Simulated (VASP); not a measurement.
# LiMnTe2 (P3m1) in VASP: notebook

Runs on LiMnTe2. Level: PBE+U. Tasks: single point.

Program: VASP 6.6.1. These are calculated values, not measurements. Logs are shortened: lines on timing, memory, paths and dates and some standing lists are left out, and cuts for length are marked.

## 1. The cell of the first run

Symmetry: P3m1, No. 156, trigonal system. Conventional cell: a = 4.241 Å, b = 4.241 Å, c = 7.213 Å, α = 90.00°, β = 90.00°, γ = 120.00°. Li (site symmetry 3m) has 6 Te at 2.84 to 3.21 Å within 3.7 Å. Mn (site symmetry 3m) has 4 Te at 2.54 to 2.71 Å within 3.3 Å. Te (site symmetry 3m) has 1 Mn at 2.54 Å and 3 Li at 2.84 Å within 3.3 Å. Within 3.6 Å of Te (site symmetry 3m) lie 3 Mn at 2.71 Å and 3 Li at 3.21 Å.

## 2. Single point, PBE+U, collinear spin, ferrimagnetic start

The input, INCAR:

```
PREC = Accurate
ENCUT = 520
EDIFF = 1E-6
ISMEAR = -1
SIGMA = 0.05
LREAL = False
LASPH = True
NELM = 150
ALGO = Normal
ISIF = 2
LWAVE = False
LCHARG = False
ISPIN = 2
MAGMOM = 0 0 0 4.7 4.7 -4.73 -0.13 -0.13 0.13 -0.07 -0.07 -0.07
LORBIT = 11
LMAXMIX = 4
LDAU = True
LDAUTYPE = 2
LDAUL = -1 2 -1
LDAUU = 0 4 0
LDAUJ = 0 0 0
LDAUPRINT = 1
GGA = PE
NBANDS = 58
KPAR = 4
```

The input, KPOINTS:

```
regular mesh
0
Gamma
  5 6 6
```

The input, POSCAR:

```
LiMnTe2
1.0
    0.0000000000      0.0000000000     -7.2134930000
   -0.0000000010      7.3450661820      0.0000000000
    6.3610139060     -3.6725330910      0.0000000000
Li Mn Te
3 3 6
Direct
    0.2030290000      0.0000000000      0.0000000000
    0.2030290000      0.3333333330      0.6666666670
    0.2030290000      0.6666666670      0.3333333330
    0.6512300000      0.3333333330      0.0000000000
    0.6512300000      0.6666666670      0.6666666660
    0.6512300000      0.0000000000      0.3333333330
    0.0026980000      0.3333333330      0.0000000000
    0.0026980000      0.6666666670      0.6666666660
    0.0026980000      0.0000000000      0.3333333330
    0.4903430000      0.3333333330      0.3333333340
    0.4903430000      0.6666666670      0.0000000000
    0.4903430000      0.0000000000      0.6666666670
```

Potentials or basis: VASP PAW PBE potentials, release 64 (Li_sv, Mn_pv, Te).

Started as:

```
cat potpaw_PBE.64/Li_sv/POTCAR potpaw_PBE.64/Mn_pv/POTCAR potpaw_PBE.64/Te/POTCAR > POTCAR
mpirun -np 4 vasp_std > vasp.out
```

OUTCAR:

```text
PREC = Accurate
   ENCUT = 520
   EDIFF = 1E-6
   ISMEAR = -1
   LREAL = False
   LASPH = True
   NELM = 150
   ISIF = 2
   ISPIN = 2
   LORBIT = 11
   GGA = PE

 ion  position               nearest neighbor table
   1  0.203  0.000  0.000-   9 2.84   7 2.84   8 2.84
   2  0.203  0.333  0.667-   7 2.84   9 2.84   8 2.84
   3  0.203  0.667  0.333-   8 2.84   9 2.84   7 2.84
   4  0.651  0.333  0.000-   7 2.54  12 2.71  10 2.71  11 2.71
   5  0.651  0.667  0.667-   8 2.54  12 2.71  10 2.71  11 2.71
   6  0.651  0.000  0.333-   9 2.54  10 2.71  11 2.71  12 2.71
   7  0.003  0.333  0.000-   4 2.54   2 2.84   1 2.84   3 2.84
   8  0.003  0.667  0.667-   5 2.54   3 2.84   1 2.84   2 2.84
   9  0.003  0.000  0.333-   6 2.54   1 2.84   3 2.84   2 2.84
  10  0.490  0.333  0.333-   6 2.71   5 2.71   4 2.71
  11  0.490  0.667  0.000-   6 2.71   5 2.71   4 2.71
  12  0.490  0.000  0.667-   5 2.71   4 2.71   6 2.71
[... 7 lines left out ...]
 A1 = (  -0.0000000010,   7.3450661820,   0.0000000000)
 A2 = (   6.3610139060,  -3.6725330910,   0.0000000000)
 A3 = (   0.0000000000,   0.0000000000,  -7.2134930000)

Analysis of symmetry for initial positions (statically):
=====================================================================
 Subroutine PRICEL returns following result:

  LATTYP: Found a hexagonal cell.
 ALAT       =     4.2406759328
 C/A-ratio  =     1.7010243448

  Lattice vectors:

 A1 = (  -2.1203379722,  -3.6725330837,   0.0000000000)
 A2 = (  -2.1203379669,   3.6725330873,   0.0000000000)
 A3 = (   0.0000000000,   0.0000000000,  -7.2134930000)

   3 primitive cells build up your supercell.

 Routine SETGRP: Setting up the symmetry group for a
 hexagonal supercell.

 Subroutine GETGRP returns: Found  6 space group operations
 (whereof  6 operations were pure point group operations)
 out of a pool of 24 trial point group operations.

The static configuration has the point symmetry C_3v.

Analysis of symmetry for dynamics (positions and initial velocities):
=====================================================================
 Subroutine PRICEL returns following result:

  LATTYP: Found a hexagonal cell.
 ALAT       =     4.2406759328
 C/A-ratio  =     1.7010243448

  Lattice vectors:

 A1 = (  -2.1203379722,  -3.6725330837,   0.0000000000)
 A2 = (  -2.1203379669,   3.6725330873,   0.0000000000)
 A3 = (   0.0000000000,   0.0000000000,  -7.2134930000)

   3 primitive cells build up your supercell.

 Routine SETGRP: Setting up the symmetry group for a
 hexagonal supercell.

 Subroutine GETGRP returns: Found  6 space group operations
 (whereof  6 operations were pure point group operations)
 out of a pool of 24 trial point group operations.

The dynamic configuration has the point symmetry C_3v.

Analysis of structural, dynamic, and magnetic symmetry:
=====================================================================
 Subroutine PRICEL returns:
 Original cell was already a primitive cell.

 Routine SETGRP: Setting up the symmetry group for a
 hexagonal supercell.

 Subroutine GETGRP returns: Found  6 space group operations
 (whereof  2 operations were pure point group operations)
 out of a pool of 24 trial point group operations.

The overall configuration has the point symmetry C_1h.
 The point group associated with its full space group is C_3v.

 Subroutine INISYM returns: Found  6 space group operations
 (whereof  2 operations are pure point group operations),
 and found     1 'primitive' translations

----------------------------------------------------------------------------------------

                                     Primitive cell

  volume of cell :     337.0293

  direct lattice vectors                    reciprocal lattice vectors
     0.000000000  0.000000000 -7.213493000     0.000000000  0.000000000 -0.138629094
    -0.000000001  7.345066182  0.000000000     0.078603821  0.136145812  0.000000000
[... 99 lines left out ...]
   ISPIN  =      2    spin polarized calculation?
   LNONCOLLINEAR =      F non collinear calculations
   LSORBIT =      F    spin-orbit coupling
   LASPH  =      T    aspherical Exc in radial PAW
   ENCUT  =  520.0 eV  38.22 Ry    6.18 a.u.  13.41 13.66 13.66*2*pi/ulx,y,z
   NELM   =    150;   NELMIN=  2; NELMDL= -5     # of ELM steps
   EDIFF  = 0.1E-05   stopping-criterion for ELM
   LREAL  =      F    real-space projection
   EDIFFG = 0.1E-04   stopping-criterion for IOM
   NSW    =      0    number of steps for IOM
   IBRION =     -1    ionic relax: 0-MD 1-quasi-New 2-CG
   NFREE  =      0    steps in history (QN), initial steepest desc. (CG)
   ISIF   =      2    stress and relaxation
   ISYM   =      2    0-nonsym 1-usesym 2-fastsym
   POTIM  = 0.5000    time-step for ionic-motion
   TEBEG  =    0.0;   TEEND  =   0.0 temperature during run
   PSTRESS=    0.0 pullay stress
   NELECT =      84.0000    total number of electrons
   NUPDOWN=      -1.0000    fix difference up-down
   EMIN   =  10.00;   EMAX   =-10.00  energy-range for DOS
   EFERMI =   0.00;   METHOD = LEGACY
   ISMEAR =    -1;   SIGMA  =   0.05  broadening in eV -4-tet -1-fermi 0-gaus
   EFERMI_NEDOS =   21; number of points for ismear=-14 and -15
   IALGO  =     38    algorithm
   IMIX   =      4    mixing-type and parameters
     AMIX     =   0.40;   BMIX     =  1.00
     AMIX_MAG =   1.60;   BMIX_MAG =  1.00
  volume/ion in A,a.u.               =      28.09       189.53
  Fermi-wavevector in a.u.,A,eV,Ry     =   1.030257  1.946903 14.441611  1.061428
  Thomas-Fermi vector in A             =   2.164345
   LORBIT       =     11    0 simple, 1 ext, 2 COOP (PROOUT), +10 PAW based schemes
 LDA+U is selected, type is set to LDAUTYPE =  2
   angular momentum for each species LDAUL =    -1    2   -1
   U (eV)           for each species LDAUU =   0.0  4.0  0.0
   J (eV)           for each species LDAUJ =   0.0  0.0  0.0
   GGA     = PE    functional components
   LHFCALC =     F    Hartree Fock is set to
   AEXX    =    0.0000 exact exchange contribution
   IVDW    =     0    specifies the selected vdW correction
   LEPSILON=     F    determine dielectric tensor
   LRPA    =     F    only Hartree local field effects (RPA)
 spin polarized calculation
  energy-cutoff  :      520.00
  volume of cell :      337.03
 maximum number of plane-waves:      9114
 NGX is ok and might be reduce to    54
   NGX = 27   NGY = 27   NGZ = 27

atom =   4  type =  2  l = 2

 onsite density matrix

spin component  1
[... 83 lines left out ...]
  o =  0.0250  v =  0.6688  0.3057 -0.0000  0.5781  0.3537  0.0000  0.0000  0.0000  0.0000  0.0000      0.0000  0.0000  0.0000  0.0000  0.0000  0.0000  0.0000  0.0000  0.0000  0.0000
  o =  0.0250  v =  0.3537 -0.5781  0.0000  0.3057 -0.6688  0.0000  0.0000  0.0000  0.0000  0.0000      0.0000  0.0000  0.0000  0.0000  0.0000  0.0000  0.0000  0.0000  0.0000  0.0000
  o =  0.0708  v =  0.5781 -0.3537 -0.0000 -0.6688  0.3057  0.0000  0.0000  0.0000  0.0000  0.0000      0.0000  0.0000  0.0000  0.0000  0.0000  0.0000  0.0000  0.0000  0.0000  0.0000
  o =  0.0708  v =  0.3057  0.6688  0.0000 -0.3537 -0.5781  0.0000  0.0000  0.0000  0.0000  0.0000      0.0000  0.0000  0.0000  0.0000  0.0000  0.0000  0.0000  0.0000  0.0000  0.0000
  o =  0.0810  v =  0.0000 -0.0000  1.0000 -0.0000  0.0000  0.0000  0.0000  0.0000  0.0000  0.0000      0.0000  0.0000  0.0000  0.0000  0.0000  0.0000  0.0000  0.0000  0.0000  0.0000
  o =  0.9211  v =  0.0000  0.0000  0.0000  0.0000  0.0000  0.1805 -0.4576 -0.0000 -0.8654  0.0954      0.0000  0.0000  0.0000  0.0000  0.0000  0.0000  0.0000  0.0000  0.0000  0.0000
  o =  0.9211  v =  0.0000  0.0000  0.0000  0.0000  0.0000  0.0954  0.8654  0.0000 -0.4576 -0.1805      0.0000  0.0000  0.0000  0.0000  0.0000  0.0000  0.0000  0.0000  0.0000  0.0000
  o =  0.9283  v =  0.0000  0.0000  0.0000  0.0000  0.0000  0.0000  0.0000 -1.0000  0.0000  0.0000      0.0000  0.0000  0.0000  0.0000  0.0000  0.0000  0.0000  0.0000  0.0000  0.0000
  o =  0.9294  v =  0.0000  0.0000  0.0000  0.0000  0.0000  0.8654  0.0954  0.0000  0.1805  0.4576      0.0000  0.0000  0.0000  0.0000  0.0000  0.0000  0.0000  0.0000  0.0000  0.0000
  o =  0.9294  v =  0.0000  0.0000  0.0000  0.0000  0.0000 -0.4576  0.1805  0.0000 -0.0954  0.8654      0.0000  0.0000  0.0000  0.0000  0.0000  0.0000  0.0000  0.0000  0.0000  0.0000

 number of electron      83.9999980 magnetization       4.1162793

 Free energy of the ion-electron system (eV)
  ---------------------------------------------------
  ext. energy  EPLUGINS =         0.00000000
  ---------------------------------------------------
  free energy    TOTEN  =       -50.38628953 eV

  energy without entropy =      -50.31938927  energy(sigma->0) =      -50.35283940

 E-fermi :   3.4484     XC(G=0):  -8.6557

 val. band max:        3.4366314704   @ k =   0.2000   0.5000   0.0000
 cond. band min:       3.4505738255   @ k =   0.4000  -0.1667   0.5000
 fundamental gap:      0.0139423551
 Fermi energy:         3.4483648451

 spin component 1

 k-point     1 :       0.0000    0.0000    0.0000
  band No.  band energies     occupation
      1     -46.8761      1.00000
      2     -46.8760      1.00000
      3     -46.8756      1.00000
      4     -46.8756      1.00000
      5     -46.8378      1.00000
      6     -46.8377      1.00000
[... 2729 lines left out ...]
     53       7.5238      0.00000
     54       7.5238      0.00000

 [... further k-points ...]

 [bands above 54 left out]

------------------------ aborting loop because EDIFF is reached ----------------------------------------

  FORCE on cell =-STRESS in cart. coord.  units (eV):
  Direction    XX          YY          ZZ          XY          YZ          ZX
  --------------------------------------------------------------------------------------
  -------------------------------------------------------------------------------------
  Total        2.2770571      2.2770571     11.7988178     -0.0000000      0.0000000     -0.0000000
  in kB       10.8247239     10.8247239     56.0894789     -0.0000000      0.0000000     -0.0000000
  external PRESSURE =      25.9129756 kB  Pullay stress =       0.0000000 kB

 VOLUME and BASIS-vectors are now :
 -----------------------------------------------------------------------------
  energy-cutoff  :      520.00
  volume of cell :      337.03
      direct lattice vectors                 reciprocal lattice vectors
     0.000000000  0.000000000 -7.213493000     0.000000000  0.000000000 -0.138629094
    -0.000000001  7.345066182  0.000000000     0.078603821  0.136145812  0.000000000
     6.361013906 -3.672533091  0.000000000     0.157207643  0.000000000  0.000000000

 POSITION                                       TOTAL-FORCE (eV/Angst)
 -----------------------------------------------------------------------------------
      0.00000      0.00000     -1.46455         0.003169     -0.001830     -0.157642
      4.24068     -0.00000     -1.46455        -0.003169     -0.001830     -0.157642
      2.12034      3.67253     -1.46455        -0.000000      0.003659     -0.157642
     -0.00000      2.44836     -4.69764        -0.000000      0.000000      0.698906
      4.24068      2.44836     -4.69764         0.000000      0.000000      0.698906
      2.12034     -1.22418     -4.69764         0.000000      0.000000      0.620343
     -0.00000      2.44836     -0.01946         0.000000     -0.000000     -1.044923
      4.24068      2.44836     -0.01946         0.000000      0.000000     -1.044923
      2.12034     -1.22418     -0.01946         0.000000     -0.000000     -1.153134
      2.12034      1.22418     -3.53709        -0.000000      0.135675      0.565917
     -0.00000      4.89671     -3.53709        -0.117498     -0.067838      0.565917
      4.24068     -2.44836     -3.53709         0.117498     -0.067838      0.565917
 -----------------------------------------------------------------------------------
    total drift:                                0.000033     -0.000003      0.005683

  FREE ENERGIE OF THE ION-ELECTRON SYSTEM (eV)
  ---------------------------------------------------
  free  energy   TOTEN  =       -50.3862895299 eV

  energy  without entropy=      -50.3193892709  energy(sigma->0) =      -50.35283940

 total charge

# of ion       s       p       d       tot
------------------------------------------
    1        2.011   0.039   0.000   2.050
    2        2.011   0.039   0.000   2.050
    3        2.011   0.039   0.000   2.050
    4        0.297   6.218   4.877  11.393
    5        0.297   6.218   4.877  11.393
    6        0.295   6.221   4.884  11.399
    7        1.372   2.015   0.015   3.401
    8        1.372   2.015   0.015   3.401
    9        1.370   2.023   0.015   3.408
   10        1.351   2.106   0.021   3.478
   11        1.351   2.106   0.021   3.478
   12        1.351   2.106   0.021   3.478
--------------------------------------------------
tot         15.090  31.144  14.745  60.980

 magnetization (x)

# of ion       s       p       d       tot
------------------------------------------
    1        0.001   0.000   0.000   0.001
    2        0.001   0.000   0.000   0.001
    3        0.001   0.000   0.000   0.001
    4        0.045   0.046   4.315   4.406
    5        0.045   0.046   4.315   4.406
    6       -0.039  -0.046  -4.347  -4.432
    7       -0.003  -0.160   0.004  -0.159
    8       -0.003  -0.160   0.004  -0.159
    9        0.004   0.151  -0.004   0.151
   10        0.000  -0.072   0.002  -0.069
   11        0.000  -0.072   0.002  -0.069
   12        0.000  -0.072   0.002  -0.069
--------------------------------------------------
tot          0.051  -0.339   4.294   4.007
```

Run time: 8.2 min. Hardware: 4 MPI ranks of Intel Xeon Platinum 8259CL at 2.50GHz (Skylake/Cascade Lake), shared host; peak memory 1.1 GiB.

What came out:

```yaml
Free_energy: -50.3863 eV
Largest_force: 1.153 eV/Å
Net_moment: 4.12 μB per cell
Site_moments: Li +0.00; Mn +4.41, -4.43; Te -0.16, +0.15, -0.07 μB
Valence_electrons_inside_the_program's_atomic_spheres: Li 2.05; Mn 11.39, 11.40; Te 3.40, 3.41, 3.48
```

Forces in eV/Å, atoms in the order of the input:
```
Li   0.003 -0.002 -0.158
Li  -0.003 -0.002 -0.158
Li   0.000  0.004 -0.158
Mn   0.000  0.000  0.699
Mn   0.000  0.000  0.699
Mn   0.000  0.000  0.620
Te   0.000  0.000 -1.045
Te   0.000  0.000 -1.045
Te   0.000  0.000 -1.153
Te   0.000  0.136  0.566
Te  -0.117 -0.068  0.566
Te   0.117 -0.068  0.566
```

Eigenvalues of the final occupation matrices:
```tsv
site	spin	trace	eigenvalues
site 4 d	1	4.61	0.92 0.92 0.92 0.93 0.93
site 4 d	2	0.29	0.02 0.02 0.07 0.07 0.09
site 5 d	1	4.61	0.92 0.92 0.92 0.93 0.93
site 5 d	2	0.29	0.02 0.02 0.07 0.07 0.09
site 6 d	1	0.27	0.03 0.03 0.07 0.07 0.08
site 6 d	2	4.63	0.92 0.92 0.93 0.93 0.93
```

Caveat: the cutoff is under 1.25 times the usual one of these potentials, so pressure, stress and relaxed cells hold a basis-set (Pulay) error; spin-orbit coupling is left out, which moves the levels of the heavy elements; the U is typed as a test and isn't derived for this compound; forces of over 1 eV/Å act on the atoms, so gaps and moduli don't describe the material at rest. The state reached can hang on the start; a lower one may exist.

[end of part 1 of 2]
